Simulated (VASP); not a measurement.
# Ba2NF (R3m) in VASP: notebook

The runs below take Ba2NF through single point, with r2SCAN+D3(BJ).

All numbers are computed with VASP 6.6.1; they aren't measurements. Logs are shortened: lines on timing, memory, paths and dates and some standing lists are left out, and cuts for length are marked.

## Step 1: The cell of the first run

Symmetry: R3m, No. 160, trigonal system. The conventional cell has a = 4.022 Å, b = 4.022 Å, c = 20.025 Å, α = 90.00°, β = 90.00°, γ = 120.00°. Ba (site symmetry 3m) has 3 N at 2.77 Å and 3 F at 2.95 Å within 3.7 Å. Ba (site symmetry 3m) has 3 N at 2.80 Å and 3 F at 2.92 Å within 3.7 Å. Within 3.7 Å of N (site symmetry 3m) lie 6 Ba at 2.77 to 2.80 Å. Within 3.8 Å of F (site symmetry 3m) lie 6 Ba at 2.92 to 2.95 Å.

## Step 2: Single point, r2SCAN+D3(BJ)

POSCAR

```
Ba2NF
1.0
    2.0108220000      1.1609490000      6.6751030000
   -2.0108220000      1.1609490000      6.6751030000
    0.0000000000     -2.3218980000      6.6751030000
Ba N F
2 1 1
Direct
    0.7576400000      0.7576400000      0.7576400000
    0.2448568404      0.2448568404      0.2448568404
    0.5000000000      0.5000000000      0.5000000000
    0.0000000000      0.0000000000      0.0000000000
```

INCAR.step1

```
SYSTEM = Ba2NF
  PREC = Accurate
  ENCUT = 520
  ISMEAR = 0
  SIGMA = 0.01
  LREAL = .FALSE.
  LASPH = .TRUE.
  NELM = 60
  NBANDS = 24
  GGA = PE
  ALGO = Normal
  EDIFF = 1E-4
  LWAVE = .TRUE.
  LCHARG = .FALSE.
```

INCAR.step2

```
SYSTEM = Ba2NF
  PREC = Accurate
  ENCUT = 520
  EDIFF = 1E-7
  ISMEAR = 0
  SIGMA = 0.01
  LREAL = .FALSE.
  LASPH = .TRUE.
  NELM = 60
  ALGO = Normal
  ISIF = 2
  LWAVE = .FALSE.
  LCHARG = .FALSE.
  METAGGA = R2SCAN
  LMIXTAU = .TRUE.
  IVDW = 12
  VDW_S6 = 1.0
  VDW_S8 = 0.78981345
  VDW_A1 = 0.49484001
  VDW_A2 = 5.73083694
  NBANDS = 24
  ISTART = 1
```

KPOINTS

```
Automatic mesh
0
G
  6 6 6
  0 0 0
```

Potentials or basis: VASP PAW PBE potentials, release 64 (Ba_sv, N, F).

Run with:

```bash
> cat potpaw_PBE.64/Ba_sv/POTCAR potpaw_PBE.64/N/POTCAR potpaw_PBE.64/F/POTCAR > POTCAR
> cp INCAR.step1 INCAR
> mpirun -np 1 vasp_std > vasp.out
> cp INCAR.step2 INCAR
> mpirun -np 1 vasp_std > vasp.out
```

OUTCAR:

```text
SYSTEM = Ba2NF
   PREC = Accurate
   ENCUT = 520
   EDIFF = 1E-7
   ISMEAR = 0
   LREAL = .FALSE.
   LASPH = .TRUE.
   NELM = 60
   ISIF = 2
   METAGGA = R2SCAN
   IVDW = 12
   ISTART = 1
 IVDW          = 12

 ion  position               nearest neighbor table
   1  0.758  0.758  0.758-   3 2.77   3 2.77   3 2.77   4 2.95   4 2.95   4 2.95   2 3.86   2 3.86
                             2 3.86   2 4.28   2 4.28   2 4.28
   2  0.245  0.245  0.245-   3 2.80   3 2.80   3 2.80   4 2.92   4 2.92   4 2.92   1 3.86   1 3.86
                             1 3.86   1 4.28   1 4.28   1 4.28
   3  0.500  0.500  0.500-   1 2.77   1 2.77   1 2.77   2 2.80   2 2.80   2 2.80
   4  0.000  0.000  0.000-   2 2.92   2 2.92   2 2.92   1 2.95   1 2.95   1 2.95

  LATTYP: Found a trigonal (rhomboedric) cell.
 ALAT       =     7.0674045984
 COS(alpha) =     0.8380960134

  Lattice vectors:

 A1 = (   2.0108220000,   1.1609490000,   6.6751030000)
 A2 = (  -2.0108220000,   1.1609490000,   6.6751030000)
 A3 = (   0.0000000000,  -2.3218980000,   6.6751030000)

Analysis of symmetry for initial positions (statically):
=====================================================================
 Subroutine PRICEL returns:
 Original cell was already a primitive cell.

 Routine SETGRP: Setting up the symmetry group for a
 trigonal (rhombohedral) supercell.

 Subroutine GETGRP returns: Found  6 space group operations
 (whereof  6 operations were pure point group operations)
 out of a pool of 12 trial point group operations.

The static configuration has the point symmetry C_3v.

Analysis of symmetry for dynamics (positions and initial velocities):
=====================================================================
 Subroutine PRICEL returns:
 Original cell was already a primitive cell.

 Routine SETGRP: Setting up the symmetry group for a
 trigonal (rhombohedral) supercell.

 Subroutine GETGRP returns: Found  6 space group operations
 (whereof  6 operations were pure point group operations)
 out of a pool of 12 trial point group operations.

The dynamic configuration has the point symmetry C_3v.

 Subroutine INISYM returns: Found  6 space group operations
 (whereof  6 operations are pure point group operations),
 and found     1 'primitive' translations

----------------------------------------------------------------------------------------

                                     Primitive cell

  volume of cell :      93.4966

  direct lattice vectors                    reciprocal lattice vectors
     2.010822000  1.160949000  6.675103000     0.248654530  0.143560713  0.049936807
    -2.010822000  1.160949000  6.675103000    -0.248654530  0.143560713  0.049936807
     0.000000000 -2.321898000  6.675103000     0.000000000 -0.287121427  0.049936807

  length of vectors
     7.067404598  7.067404598  7.067404784     0.291431705  0.291431705  0.291431636

  position of ions in fractional coordinates (direct lattice)
     0.757640000  0.757640000  0.757640000
     0.244856840  0.244856840  0.244856840
     0.500000000  0.500000000  0.500000000
     0.000000000  0.000000000  0.000000000

  ion indices of the primitive-cell ions
   primitive index   ion index
                 1           1
                 2           2
                 3           3
                 4           4

----------------------------------------------------------------------------------------

 KPOINTS: Automatic mesh

Automatic generation of k-mesh.
 Grid dimensions read from file:
 generate k-points for:    6    6    6

 Generating k-lattice:

  Cartesian coordinates                     Fractional coordinates (reciprocal lattice)
     0.041442422  0.023926786  0.008322801     0.166666667 -0.000000000 -0.000000000
    -0.041442422  0.023926786  0.008322801    -0.000000000  0.166666667 -0.000000000
     0.000000000 -0.047853571  0.008322801    -0.000000000 -0.000000000  0.166666667

  Length of vectors
     0.048571951  0.048571951  0.048571939

  Shift w.r.t. Gamma in fractional coordinates (k-lattice)
     0.000000000  0.000000000  0.000000000

 Subroutine IBZKPT returns following result:
 ===========================================

 Found     32 irreducible k-points:

 Following reciprocal coordinates:
            Coordinates               Weight
  0.000000  0.000000  0.000000      1.000000
  0.166667  0.000000 -0.000000      6.000000
  0.333333  0.000000 -0.000000      6.000000
  0.500000 -0.000000  0.000000      3.000000
  0.166667  0.166667 -0.000000      6.000000
  0.333333  0.166667  0.000000     12.000000
[... 16 lines left out ...]
  0.500000  0.500000  0.166667      6.000000
 -0.333333  0.500000  0.166667     12.000000
 [... further k-points ...]
   k-points           NKPTS =     32   k-points in BZ     NKDIM =     32   number of bands    NBANDS=     24
   number of dos      NEDOS =    301   number of ions     NIONS =      4
   total plane-waves  NPLWV = 157464
   dimension x,y,z NGX =    54 NGY =   54 NGZ =   54
   dimension x,y,z NGXF=   108 NGYF=  108 NGZF=  108
   ions per type =               2   1   1
   NGX,Y,Z   is equivalent  to a cutoff of  12.70, 12.70, 12.70 a.u.
   NGXF,Y,Z  is equivalent  to a cutoff of  25.40, 25.40, 25.40 a.u.
 SYSTEM =  Ba2NF
   PREC   = accura    normal or accurate (medium, high low for compatibility)
   ISTART =      1    job   : 0-new  1-cont  2-samecut
   ICHARG =      0    charge: 1-file 2-atom 10-const
   ISPIN  =      1    spin polarized calculation?
   LNONCOLLINEAR =      F non collinear calculations
   LSORBIT =      F    spin-orbit coupling
   LASPH  =      T    aspherical Exc in radial PAW
   ENCUT  =  520.0 eV  38.22 Ry    6.18 a.u.  13.14 13.14 13.14*2*pi/ulx,y,z
   NELM   =     60;   NELMIN=  2; NELMDL=  0     # of ELM steps
   EDIFF  = 0.1E-06   stopping-criterion for ELM
   LREAL  =      F    real-space projection
   EDIFFG = 0.1E-05   stopping-criterion for IOM
   NSW    =      0    number of steps for IOM
   IBRION =     -1    ionic relax: 0-MD 1-quasi-New 2-CG
   NFREE  =      0    steps in history (QN), initial steepest desc. (CG)
   ISIF   =      2    stress and relaxation
   ISYM   =      2    0-nonsym 1-usesym 2-fastsym
   POTIM  = 0.5000    time-step for ionic-motion
   TEBEG  =    0.0;   TEEND  =   0.0 temperature during run
   PSTRESS=    0.0 pullay stress
   NELECT =      32.0000    total number of electrons
   NUPDOWN=      -1.0000    fix difference up-down
   EMIN   =  10.00;   EMAX   =-10.00  energy-range for DOS
   EFERMI =   0.00;   METHOD = LEGACY
   ISMEAR =     0;   SIGMA  =   0.01  broadening in eV -4-tet -1-fermi 0-gaus
   EFERMI_NEDOS =   21; number of points for ismear=-14 and -15
   IALGO  =     38    algorithm
   IMIX   =      4    mixing-type and parameters
     AMIX     =   0.40;   BMIX     =  1.00
     AMIX_MAG =   1.60;   BMIX_MAG =  1.00
  volume/ion in A,a.u.               =      23.37       157.74
  Fermi-wavevector in a.u.,A,eV,Ry     =   1.145142  2.164005 17.842015  1.311351
  Thomas-Fermi vector in A             =   2.281832
   LORBIT       =      0    0 simple, 1 ext, 2 COOP (PROOUT), +10 PAW based schemes
   METAGGA = R2SCAN    functional components
   LHFCALC =     F    Hartree Fock is set to
   AEXX    =    0.0000 exact exchange contribution
   IVDW    =    12    specifies the selected vdW correction
   LEPSILON=     F    determine dielectric tensor
   LRPA    =     F    only Hartree local field effects (RPA)
 non-spin polarized calculation
 Gauss-broadening in eV      SIGMA  =   0.01
  energy-cutoff  :      520.00
  volume of cell :       93.50
 maximum number of plane-waves:      2540
 NGX is ok and might be reduce to    54
   NGX = 27   NGY = 27   NGZ = 27

 number of electron      31.9999997 magnetization

 Free energy of the ion-electron system (eV)
  ---------------------------------------------------
  ext. energy  EPLUGINS =         0.00000000
  ---------------------------------------------------
  free energy    TOTEN  =       -72.78941433 eV

  energy without entropy =      -72.78941433  energy(sigma->0) =      -72.78941433

 E-fermi :   2.5330     XC(G=0):  -9.7033

 val. band max:        2.4848803975   @ k =   0.5000   0.5000   0.0000
 cond. band min:       3.6919859769   @ k =   0.5000   0.5000   0.0000
 fundamental gap:      1.2071055795
 Fermi energy:         2.5329600362

 k-point     1 :       0.0000    0.0000    0.0000
  band No.  band energies     occupation
      1     -25.4456      2.00000
      2     -25.2003      2.00000
      3     -22.6065      2.00000
      4     -11.4070      2.00000
      5      -9.7597      2.00000
      6      -9.7597      2.00000
[... 16 lines left out ...]
     23       8.4524      0.00000
     24       8.7160      0.00000

 k-point     2 :       0.1667    0.0000   -0.0000
  band No.  band energies     occupation
      1     -25.3969      2.00000
      2     -25.1825      2.00000
      3     -22.6196      2.00000
      4     -11.3673      2.00000
      5     -10.0869      2.00000
      6      -9.8807      2.00000
[... 16 lines left out ...]
     23       8.5433      0.00000
     24       9.1348      0.00000

 k-point     3 :       0.3333    0.0000   -0.0000
  band No.  band energies     occupation
      1     -25.2928      2.00000
      2     -25.1493      2.00000
      3     -22.6490      2.00000
      4     -11.3719      2.00000
      5     -10.5534      2.00000
      6     -10.1793      2.00000
[... 16 lines left out ...]
     23       9.3075      0.00000
     24       9.3553      0.00000
[... 514 lines left out ...]
 k-point    23 :       0.5000    0.5000    0.1667
  band No.  band energies     occupation
      1     -25.2752      2.00000
      2     -25.1679      2.00000
      3     -22.6484      2.00000
      4     -11.4141      2.00000
      5     -10.5652      2.00000
      6     -10.1020      2.00000
[... 16 lines left out ...]
     23       9.4121      0.00000
     24       9.6225      0.00000

 k-point    24 :      -0.3333    0.5000    0.1667
  band No.  band energies     occupation
      1     -25.2345      2.00000
      2     -25.1367      2.00000
      3     -22.6655      2.00000
      4     -11.4637      2.00000
      5     -10.6562      2.00000
      6     -10.2337      2.00000
[... 16 lines left out ...]
     23       9.5896      0.00000
     24       9.9874      0.00000

 [... further k-points ...]

------------------------ aborting loop because EDIFF is reached ----------------------------------------

 Edisp (eV)   -0.39860

 E8    (eV) :    -0.1698

  FORCE on cell =-STRESS in cart. coord.  units (eV):
  Direction    XX          YY          ZZ          XY          YZ          ZX
  --------------------------------------------------------------------------------------
  -------------------------------------------------------------------------------------
  Total      -0.49979    -0.49979    -0.92122     0.00000     0.00000     0.00000
  in kB      -8.56450    -8.56451   -15.78623     0.00000     0.00000     0.00000
  external pressure =      -10.97 kB  Pullay stress =        0.00 kB

 VOLUME and BASIS-vectors are now :
 -----------------------------------------------------------------------------
  energy-cutoff  :      520.00
  volume of cell :       93.50
      direct lattice vectors                 reciprocal lattice vectors
     2.010822000  1.160949000  6.675103000     0.248654530  0.143560713  0.049936807
    -2.010822000  1.160949000  6.675103000    -0.248654530  0.143560713  0.049936807
     0.000000000 -2.321898000  6.675103000     0.000000000 -0.287121427  0.049936807

 POSITION                                       TOTAL-FORCE (eV/Angst)
 -----------------------------------------------------------------------------------
      0.00000      0.00000     15.17198         0.000000      0.000000      0.226872
      0.00000      0.00000      4.90333         0.000000     -0.000000     -0.334717
      0.00000      0.00000     10.01265         0.000000      0.000000      0.115815
      0.00000      0.00000      0.00000         0.000000      0.000000     -0.007971
 -----------------------------------------------------------------------------------
    total drift:                                0.000000      0.000001      0.000060

  FREE ENERGIE OF THE ION-ELECTRON SYSTEM (eV)
  ---------------------------------------------------
  free  energy   TOTEN  =       -73.1880097753 eV

  energy  without entropy=      -73.1880097753  energy(sigma->0) =      -73.18800978
```

Wall time 14 min (1 thread of Intel Xeon Platinum 8488C (Sapphire Rapids), shared host); peak memory 0.48 GiB.

What came out:

```yaml
Free_energy: -73.1880 eV
Pressure: -1.1 GPa
Largest_force: 0.335 eV/Å
Band_gap_on_the_k_mesh: 1.21 eV, direct
Dispersion_energy_per_atom: -0.100 eV
```

Forces in eV/Å, atoms in the order of the input:
```
Ba   0.000  0.000  0.227
Ba   0.000  0.000 -0.335
N    0.000  0.000  0.116
F    0.000  0.000 -0.008
```

Caveat: three body term missing; the PAW data sets were made with another functional, which shifts forces and pressure a little; spin-orbit coupling is left out, which moves the levels of the heavy elements.

## Step 3: Single point, r2SCAN+D3(BJ)

POSCAR, as its differences from that of step 2:

```diff
@@ -9,3 +9,3 @@
     0.7576400000      0.7576400000      0.7576400000
-    0.2448568404      0.2448568404      0.2448568404
+    0.2473536807      0.2473536807      0.2473536807
     0.5000000000      0.5000000000      0.5000000000
```

INCAR.step1

```
SYSTEM = Ba2NF
PREC = Accurate
ENCUT = 520
ISMEAR = 0
SIGMA = 0.01
LREAL = .False.
LASPH = .True.
NELM = 80
NBANDS = 24
GGA = PE
ALGO = Normal
EDIFF = 1E-4
LWAVE = .True.
LCHARG = .False.
```

INCAR.step2

```
SYSTEM = Ba2NF
PREC = Accurate
ENCUT = 520
EDIFF = 1E-6
ISMEAR = 0
SIGMA = 0.01
LREAL = .False.
LASPH = .True.
NELM = 80
ALGO = Normal
ISIF = 2
LWAVE = .False.
LCHARG = .True.
METAGGA = R2SCAN
LMIXTAU = .True.
IVDW = 12
VDW_S6 = 1.0
VDW_S8 = 0.78981345
VDW_A1 = 0.49484001
VDW_A2 = 5.73083694
LELF = .True.
LVHAR = .True.
NBANDS = 24
ISTART = 1
```

KPOINTS

```
Automatic mesh
0
Gamma
  6 6 6
  0 0 0
```

Potentials or basis: VASP PAW PBE potentials, release 64 (Ba_sv, N, F).

Run with:

```bash
> cat potpaw_PBE.64/Ba_sv/POTCAR potpaw_PBE.64/N/POTCAR potpaw_PBE.64/F/POTCAR > POTCAR
> cp INCAR.step1 INCAR
> mpirun -np 1 vasp_std > vasp.out
> cp INCAR.step2 INCAR
> mpirun -np 1 vasp_std > vasp.out
```

OUTCAR:

```text
SYSTEM = Ba2NF
   PREC = Accurate
   ENCUT = 520
   EDIFF = 1E-6
   ISMEAR = 0
   LREAL = .False.
   LASPH = .True.
   NELM = 80
   ISIF = 2
   METAGGA = R2SCAN
   IVDW = 12
   ISTART = 1
 IVDW          = 12

 ion  position               nearest neighbor table
   1  0.758  0.758  0.758-   3 2.77   3 2.77   3 2.77   4 2.95   4 2.95   4 2.95   2 3.90   2 3.90
                             2 3.90   2 4.24   2 4.24   2 4.24
   2  0.247  0.247  0.247-   3 2.83   3 2.83   3 2.83   4 2.89   4 2.89   4 2.89   1 3.90   1 3.90
                             1 3.90   1 4.24   1 4.24   1 4.24
   3  0.500  0.500  0.500-   1 2.77   1 2.77   1 2.77   2 2.83   2 2.83   2 2.83
   4  0.000  0.000  0.000-   2 2.89   2 2.89   2 2.89   1 2.95   1 2.95   1 2.95

  LATTYP: Found a trigonal (rhomboedric) cell.
 ALAT       =     7.0674045984
 COS(alpha) =     0.8380960134

  Lattice vectors:

 A1 = (   2.0108220000,   1.1609490000,   6.6751030000)
 A2 = (  -2.0108220000,   1.1609490000,   6.6751030000)
 A3 = (   0.0000000000,  -2.3218980000,   6.6751030000)

Analysis of symmetry for initial positions (statically):
[... 179 lines left out ...]

 val. band max:        2.4881796574   @ k =   0.5000   0.5000   0.0000
 cond. band min:       3.6782597193   @ k =   0.5000   0.5000   0.0000
 fundamental gap:      1.1900800618
 Fermi energy:         2.5455881321

 k-point     1 :       0.0000    0.0000    0.0000
  band No.  band energies     occupation
      1     -25.4910      2.00000
      2     -25.1968      2.00000
      3     -22.7017      2.00000
      4     -11.3684      2.00000
      5      -9.8147      2.00000
      6      -9.8147      2.00000
[... 637 lines left out ...]
     23       9.5316      0.00000
     24       9.9728      0.00000

 [... further k-points ...]

------------------------ aborting loop because EDIFF is reached ----------------------------------------

 Edisp (eV)   -0.39864

 E8    (eV) :    -0.1698

  FORCE on cell =-STRESS in cart. coord.  units (eV):
  Direction    XX          YY          ZZ          XY          YZ          ZX
  --------------------------------------------------------------------------------------
  -------------------------------------------------------------------------------------
  Total      -0.55353    -0.55353    -1.43692     0.00000     0.00000     0.00000
  in kB      -9.48540    -9.48541   -24.62333     0.00000     0.00000     0.00000
  external pressure =      -14.53 kB  Pullay stress =        0.00 kB

 VOLUME and BASIS-vectors are now :
 -----------------------------------------------------------------------------
  energy-cutoff  :      520.00
  volume of cell :       93.50
      direct lattice vectors                 reciprocal lattice vectors
     2.010822000  1.160949000  6.675103000     0.248654530  0.143560713  0.049936807
    -2.010822000  1.160949000  6.675103000    -0.248654530  0.143560713  0.049936807
     0.000000000 -2.321898000  6.675103000     0.000000000 -0.287121427  0.049936807

 POSITION                                       TOTAL-FORCE (eV/Angst)
 -----------------------------------------------------------------------------------
      0.00000      0.00000     15.17198         0.000000      0.000000      0.471680
      0.00000      0.00000      4.95333         0.000000      0.000000     -0.677171
      0.00000      0.00000     10.01265         0.000000     -0.000000      0.216334
      0.00000      0.00000      0.00000         0.000000     -0.000000     -0.010842
 -----------------------------------------------------------------------------------
    total drift:                               -0.000000      0.000003      0.000004

  FREE ENERGIE OF THE ION-ELECTRON SYSTEM (eV)
  ---------------------------------------------------
  free  energy   TOTEN  =       -73.1626730251 eV

  energy  without entropy=      -73.1626730251  energy(sigma->0) =      -73.16267303
```

OUTCAR.step1:

```text
SYSTEM = Ba2NF
   PREC = Accurate
   ENCUT = 520
   ISMEAR = 0
   LREAL = .False.
   LASPH = .True.
[... 880 lines left out ...]
      0.00000      0.00000      4.95333         0.000000     -0.000000     -0.729354
      0.00000      0.00000     10.01265         0.000000     -0.000000      0.198532
      0.00000      0.00000      0.00000         0.000000      0.000000     -0.012313
 -----------------------------------------------------------------------------------
    total drift:                               -0.000000      0.000003     -0.000989

  FREE ENERGIE OF THE ION-ELECTRON SYSTEM (eV)
  ---------------------------------------------------
  free  energy   TOTEN  =       -20.7263083318 eV

  energy  without entropy=      -20.7263083318  energy(sigma->0) =      -20.72630833
```

It took 14 min on 1 thread of Intel Xeon Platinum 8488C (Sapphire Rapids), shared host; peak memory 0.48 GiB.

What came out:

| Quantity | Value |
| --- | --- |
| Free energy | -73.1627 eV |
| Pressure | -1.5 GPa |
| Largest force | 0.677 eV/Å |
| Band gap on the k mesh | 1.19 eV, direct |
| Dispersion energy per atom | -0.100 eV |

Forces on the atoms (eV/Å):
```
Ba   0.000  0.000  0.472
Ba   0.000  0.000 -0.677
N    0.000  0.000  0.216
F    0.000  0.000 -0.011
```

Caveat: three body term missing; the PAW data sets were made with another functional, which shifts forces and pressure a little; spin-orbit coupling is left out, which moves the levels of the heavy elements. A k mesh can miss the band edges.
